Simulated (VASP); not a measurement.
# BaMgF4 (Cmc2_1) in VASP: single point with PBEsol

Aim: the single point of BaMgF4 with PBEsol.

Program: VASP 6.6.1. These are calculated values, not measurements. Logs are shortened: lines on timing, memory, paths and dates and some standing lists are left out, and cuts for length are marked.

## Step 1: The cell of the first run

Symmetry: Cmc2_1, No. 36, orthorhombic system. The conventional cell has a = 4.092 Å, b = 14.572 Å, c = 5.822 Å, α = 90.00°, β = 90.00°, γ = 90.00°. Within 3.5 Å of Ba (site symmetry m) lie 11 F at 2.60 to 3.41 Å and 2 Mg at 3.49 Å. Within 2.6 Å of Mg (site symmetry m) lie 6 F at 1.95 to 2.05 Å. Within 3.0 Å of F (site symmetry m) lie 2 Mg at 2.05 Å and 1 Ba at 2.78 Å and 8 F at 2.81 to 2.90 Å. F (site symmetry m) has 1 Mg at 1.99 Å and 6 F at 2.57 to 2.89 Å and 3 Ba at 2.60 to 2.65 Å within 2.9 Å. F (site symmetry m) has 2 Mg at 1.95 to 2.03 Å and 1 F at 2.57 Å within 2.6 Å. Within 2.6 Å of F (site symmetry m) lie 1 Mg at 1.95 Å and 2 Ba at 2.60 Å.

## Step 2: Single point, PBEsol

Input file INCAR:

```
PREC = Accurate
ENCUT = 520
EDIFF = 1E-6
ISMEAR = -1
SIGMA = 0.01
LREAL = False
LASPH = True
NELM = 100
ALGO = Normal
ISIF = 2
LWAVE = False
LCHARG = False
GGA = PS
NBANDS = 52
```

Input file KPOINTS:

```
Automatic mesh
0
Gamma
  7 7 5
```

Input file POSCAR:

```
BaMgF4
1.0
    2.0459044807     -7.2857847719      0.0000000000
    2.0459044807      7.2857847719      0.0000000000
    0.0000000000      0.0000000000      5.8224952912
Ba Mg F
2 2 8
Direct
    0.6507705405      0.3492294595      0.1462847535
    0.3492294595      0.6507705405      0.6462847535
    0.9155695549      0.0844304451      0.1898228285
    0.0844304451      0.9155695549      0.6898228285
    0.4208712419      0.5791287581      0.2036848271
    0.5791287581      0.4208712419      0.7036848271
    0.8027531132      0.1972468868      0.3812815661
    0.1972468868      0.8027531132      0.8812815661
    0.0284902108      0.9715097892      1.0086640158
    0.9715097892      0.0284902108      0.5086640158
    0.1636389648      0.8363610352      0.4197420090
    0.8363610352      0.1636389648      0.9197420090
```

Potentials or basis: VASP PAW PBE potentials, release 64 (Ba_sv, Mg, F).

Run with:

```bash
cat potpaw_PBE.64/Ba_sv/POTCAR potpaw_PBE.64/Mg/POTCAR potpaw_PBE.64/F/POTCAR > POTCAR
mpirun -np 1 vasp_std > vasp.out
```

OUTCAR:

```text
PREC = Accurate
   ENCUT = 520
   EDIFF = 1E-6
   ISMEAR = -1
   LREAL = False
   LASPH = True
   NELM = 100
   ISIF = 2
   GGA = PS

 ion  position               nearest neighbor table
   1  0.651  0.349  0.146-  11 2.60  11 2.60   7 2.60   8 2.65   8 2.65   6 2.78   9 2.83   9 2.83
                            12 3.01   4 3.49   4 3.49   3 3.87   4 3.89   4 3.89   3 4.00   3 4.00
   2  0.349  0.651  0.646-  12 2.60  12 2.60   8 2.60   7 2.65   7 2.65   5 2.78  10 2.83  10 2.83
                            11 3.01   3 3.49   3 3.49   4 3.87   3 3.89   3 3.89   4 4.00   4 4.00
   3  0.916  0.084  0.190-  12 1.95   9 1.95   7 1.99  10 2.03   5 2.05   5 2.05   2 3.49   2 3.49
                             1 3.87   2 3.89   2 3.89   1 4.00   1 4.00
   4  0.084  0.916  0.690-  11 1.95  10 1.95   8 1.99   9 2.03   6 2.05   6 2.05   1 3.49   1 3.49
                             2 3.87   1 3.89   1 3.89   2 4.00   2 4.00
   5  0.421  0.579  0.204-   3 2.05   3 2.05   2 2.78
   6  0.579  0.421  0.704-   4 2.05   4 2.05   1 2.78
   7  0.803  0.197  0.381-   3 1.99   1 2.60   2 2.65   2 2.65
   8  0.197  0.803  0.881-   4 1.99   2 2.60   1 2.65   1 2.65
   9  0.028  0.972  0.009-   3 1.95   4 2.03   1 2.83   1 2.83
  10  0.972  0.028  0.509-   4 1.95   3 2.03   2 2.83   2 2.83
  11  0.164  0.836  0.420-   4 1.95   1 2.60   1 2.60   2 3.01
  12  0.836  0.164  0.920-   3 1.95   2 2.60   2 2.60   1 3.01

  LATTYP: Found a base centered orthorhombic cell.
 ALAT       =     4.0918089614
 B/A-ratio  =     3.5611558803
 C/A-ratio  =     1.4229636198

  Lattice vectors:

 A1 = (   2.0459044807,  -7.2857847719,   0.0000000000)
 A2 = (   2.0459044807,   7.2857847719,   0.0000000000)
 A3 = (   0.0000000000,   0.0000000000,   5.8224952912)

Analysis of symmetry for initial positions (statically):
=====================================================================
 Subroutine PRICEL returns:
 Original cell was already a primitive cell.

 Routine SETGRP: Setting up the symmetry group for a
 base centered orthorhombic supercell.

 Subroutine GETGRP returns: Found  4 space group operations
 (whereof  2 operations were pure point group operations)
 out of a pool of  8 trial point group operations.

The static configuration has the point symmetry C_1h.
 The point group associated with its full space group is C_2v.

Analysis of symmetry for dynamics (positions and initial velocities):
=====================================================================
 Subroutine PRICEL returns:
 Original cell was already a primitive cell.

 Routine SETGRP: Setting up the symmetry group for a
 base centered orthorhombic supercell.

 Subroutine GETGRP returns: Found  4 space group operations
 (whereof  2 operations were pure point group operations)
 out of a pool of  8 trial point group operations.

The dynamic configuration has the point symmetry C_1h.
 The point group associated with its full space group is C_2v.

 Subroutine INISYM returns: Found  4 space group operations
 (whereof  2 operations are pure point group operations),
 and found     1 'primitive' translations

----------------------------------------------------------------------------------------

                                     Primitive cell

  volume of cell :     173.5805

  direct lattice vectors                    reciprocal lattice vectors
     2.045904481 -7.285784772  0.000000000     0.244390686 -0.068626787  0.000000000
     2.045904481  7.285784772  0.000000000     0.244390686  0.068626787  0.000000000
     0.000000000  0.000000000  5.822495291     0.000000000  0.000000000  0.171747670

  length of vectors
     7.567587785  7.567587785  5.822495291     0.253843344  0.253843344  0.171747670

  position of ions in fractional coordinates (direct lattice)
     0.650770540  0.349229460  0.146284753
     0.349229460  0.650770540  0.646284753
     0.915569555  0.084430445  0.189822828
     0.084430445  0.915569555  0.689822828
     0.420871242  0.579128758  0.203684827
     0.579128758  0.420871242  0.703684827
     0.802753113  0.197246887  0.381281566
     0.197246887  0.802753113  0.881281566
     0.028490211  0.971509789  0.008664016
     0.971509789  0.028490211  0.508664016
     0.163638965  0.836361035  0.419742009
     0.836361035  0.163638965  0.919742009

  ion indices of the primitive-cell ions
   primitive index   ion index
                 1           1
                 2           2
                 3           3
                 4           4
                 5           5
                 6           6
                 7           7
                 8           8
                 9           9
                10          10
                11          11
                12          12

----------------------------------------------------------------------------------------

 KPOINTS: Automatic mesh

Automatic generation of k-mesh.
 Grid dimensions read from file:
 generate k-points for:    7    7    5

 Generating k-lattice:

  Cartesian coordinates                     Fractional coordinates (reciprocal lattice)
     0.034912955 -0.009803827  0.000000000     0.142857143 -0.000000000  0.000000000
     0.034912955  0.009803827  0.000000000    -0.000000000  0.142857143  0.000000000
     0.000000000  0.000000000  0.034349534     0.000000000  0.000000000  0.200000000

  Length of vectors
     0.036263335  0.036263335  0.034349534

  Shift w.r.t. Gamma in fractional coordinates (k-lattice)
     0.000000000  0.000000000  0.000000000

 Subroutine IBZKPT returns following result:
 ===========================================

 Found     48 irreducible k-points:

 Following reciprocal coordinates:
            Coordinates               Weight
  0.000000  0.000000  0.000000      1.000000
  0.142857  0.000000  0.000000      4.000000
  0.285714  0.000000  0.000000      4.000000
  0.428571  0.000000  0.000000      4.000000
  0.142857  0.142857  0.000000      2.000000
  0.285714  0.142857  0.000000      4.000000
[... 16 lines left out ...]
  0.428571  0.142857  0.200000      8.000000
 -0.428571  0.142857  0.200000      8.000000
 [... further k-points ...]
   k-points           NKPTS =     48   k-points in BZ     NKDIM =     48   number of bands    NBANDS=     52
   number of dos      NEDOS =    301   number of ions     NIONS =     12
   total plane-waves  NPLWV = 150528
   dimension x,y,z NGX =    56 NGY =   56 NGZ =   48
   dimension x,y,z NGXF=   112 NGYF=  112 NGZF=   96
   ions per type =               2   2   8
   NGX,Y,Z   is equivalent  to a cutoff of  12.30, 12.30, 13.71 a.u.
   NGXF,Y,Z  is equivalent  to a cutoff of  24.60, 24.60, 27.41 a.u.
 SYSTEM =  unknown system
   PREC   = accura    normal or accurate (medium, high low for compatibility)
   ISTART =      0    job   : 0-new  1-cont  2-samecut
   ICHARG =      2    charge: 1-file 2-atom 10-const
   ISPIN  =      1    spin polarized calculation?
   LNONCOLLINEAR =      F non collinear calculations
   LSORBIT =      F    spin-orbit coupling
   LASPH  =      T    aspherical Exc in radial PAW
   ENCUT  =  520.0 eV  38.22 Ry    6.18 a.u.  14.07 14.07 10.83*2*pi/ulx,y,z
   NELM   =    100;   NELMIN=  2; NELMDL= -5     # of ELM steps
   EDIFF  = 0.1E-05   stopping-criterion for ELM
   LREAL  =      F    real-space projection
   EDIFFG = 0.1E-04   stopping-criterion for IOM
   NSW    =      0    number of steps for IOM
   IBRION =     -1    ionic relax: 0-MD 1-quasi-New 2-CG
   NFREE  =      0    steps in history (QN), initial steepest desc. (CG)
   ISIF   =      2    stress and relaxation
   ISYM   =      2    0-nonsym 1-usesym 2-fastsym
   POTIM  = 0.5000    time-step for ionic-motion
   TEBEG  =    0.0;   TEEND  =   0.0 temperature during run
   PSTRESS=    0.0 pullay stress
   NELECT =      80.0000    total number of electrons
   NUPDOWN=      -1.0000    fix difference up-down
   EMIN   =  10.00;   EMAX   =-10.00  energy-range for DOS
   EFERMI =   0.00;   METHOD = LEGACY
   ISMEAR =    -1;   SIGMA  =   0.01  broadening in eV -4-tet -1-fermi 0-gaus
   EFERMI_NEDOS =   21; number of points for ismear=-14 and -15
   IALGO  =     38    algorithm
   IMIX   =      4    mixing-type and parameters
     AMIX     =   0.40;   BMIX     =  1.00
     AMIX_MAG =   1.60;   BMIX_MAG =  1.00
  volume/ion in A,a.u.               =      14.47        97.61
  Fermi-wavevector in a.u.,A,eV,Ry     =   1.264555  2.389663 21.757083  1.599101
  Thomas-Fermi vector in A             =   2.397855
   LORBIT       =      0    0 simple, 1 ext, 2 COOP (PROOUT), +10 PAW based schemes
   GGA     = PS    functional components
   LHFCALC =     F    Hartree Fock is set to
   AEXX    =    0.0000 exact exchange contribution
   IVDW    =     0    specifies the selected vdW correction
   LEPSILON=     F    determine dielectric tensor
   LRPA    =     F    only Hartree local field effects (RPA)
 non-spin polarized calculation
  energy-cutoff  :      520.00
  volume of cell :      173.58
 maximum number of plane-waves:      4696
   NGX = 29   NGY = 29   NGZ = 21

 number of electron      80.0000012 magnetization

 Free energy of the ion-electron system (eV)
  ---------------------------------------------------
  ext. energy  EPLUGINS =         0.00000000
  ---------------------------------------------------
  free energy    TOTEN  =       -67.88399848 eV

  energy without entropy =      -67.88399848  energy(sigma->0) =      -67.88399848

 E-fermi :  -1.2803     XC(G=0):  -9.6929

 val. band max:       -1.5844361025   @ k =   0.2857   0.1429   0.0000
 cond. band min:       5.3598057109   @ k =   0.0000   0.0000   0.0000
 fundamental gap:      6.9442418134
 Fermi energy:        -1.2802765174

 k-point     1 :       0.0000    0.0000    0.0000
  band No.  band energies     occupation
      1     -24.6237      2.00000
      2     -24.4743      2.00000
      3     -21.4993      2.00000
      4     -21.3212      2.00000
      5     -21.0613      2.00000
      6     -20.9327      2.00000
[... 44 lines left out ...]
     51       9.9174      0.00000
     52       9.9287      0.00000
[... 1263 lines left out ...]
     51       9.6355      0.00000
     52      10.0784      0.00000

 [... further k-points ...]
[... 5 lines left out ...]
  --------------------------------------------------------------------------------------
  -------------------------------------------------------------------------------------
  Total        0.8470184      0.1572388      0.5568165      0.0000000      0.0000000      0.0000000
  in kB        7.8181247      1.4513407      5.1395111      0.0000000      0.0000000      0.0000000
  external PRESSURE =       4.8029922 kB  Pullay stress =       0.0000000 kB

 VOLUME and BASIS-vectors are now :
 -----------------------------------------------------------------------------
  energy-cutoff  :      520.00
  volume of cell :      173.58
      direct lattice vectors                 reciprocal lattice vectors
     2.045904481 -7.285784772  0.000000000     0.244390686 -0.068626787  0.000000000
     2.045904481  7.285784772  0.000000000     0.244390686  0.068626787  0.000000000
     0.000000000  0.000000000  5.822495291     0.000000000  0.000000000  0.171747670

 POSITION                                       TOTAL-FORCE (eV/Angst)
 -----------------------------------------------------------------------------------
      2.04590     -2.19696      0.85174         0.000000      0.073538     -0.008931
      2.04590      2.19696      3.76299         0.000000     -0.073538     -0.008931
      2.04590     -6.05550      1.10524         0.000000      0.010170     -0.003408
      2.04590      6.05550      4.01649         0.000000     -0.010170     -0.003408
      2.04590      1.15303      1.18595         0.000000     -0.017021     -0.037313
      2.04590     -1.15303      4.09720         0.000000      0.017021     -0.037313
      2.04590     -4.41159      2.22001         0.000000     -0.054401     -0.057941
      2.04590      4.41159      5.13126         0.000000      0.054401     -0.057941
      2.04590      6.87064      0.05045         0.000000      0.050733     -0.024662
      2.04590     -6.87064      2.96169         0.000000     -0.050733     -0.024662
      2.04590      4.90131      2.44395         0.000000      0.013919      0.132256
      2.04590     -4.90131      5.35519         0.000000     -0.013919      0.132256
 -----------------------------------------------------------------------------------
    total drift:                               -0.000001      0.000000     -0.001128

  FREE ENERGIE OF THE ION-ELECTRON SYSTEM (eV)
  ---------------------------------------------------
  free  energy   TOTEN  =       -67.8839984807 eV

  energy  without entropy=      -67.8839984807  energy(sigma->0) =      -67.88399848
```

It took 9.7 min on 1 thread of Intel Xeon Platinum 8488C (Sapphire Rapids), shared host; peak memory 0.6 GiB.

What came out:

| Property | Result |
| --- | --- |
| Free energy | -67.8840 eV |
| Pressure | 0.5 GPa |
| Largest force | 0.133 eV/Å |
| Band gap on the k mesh | 6.94 eV (least direct gap 6.99 eV) |

Forces on the atoms (eV/Å):
```
Ba   0.000  0.074 -0.009
Ba   0.000 -0.074 -0.009
Mg   0.000  0.010 -0.003
Mg   0.000 -0.010 -0.003
F    0.000 -0.017 -0.037
F    0.000  0.017 -0.037
F    0.000 -0.054 -0.058
F    0.000  0.054 -0.058
F    0.000  0.051 -0.025
F    0.000 -0.051 -0.025
F    0.000  0.014  0.132
F    0.000 -0.014  0.132
```

Caveat: the PAW data sets were made with another functional, which shifts forces and pressure a little; spin-orbit coupling is left out, which moves the levels of the heavy elements. A k mesh can miss the band edges.
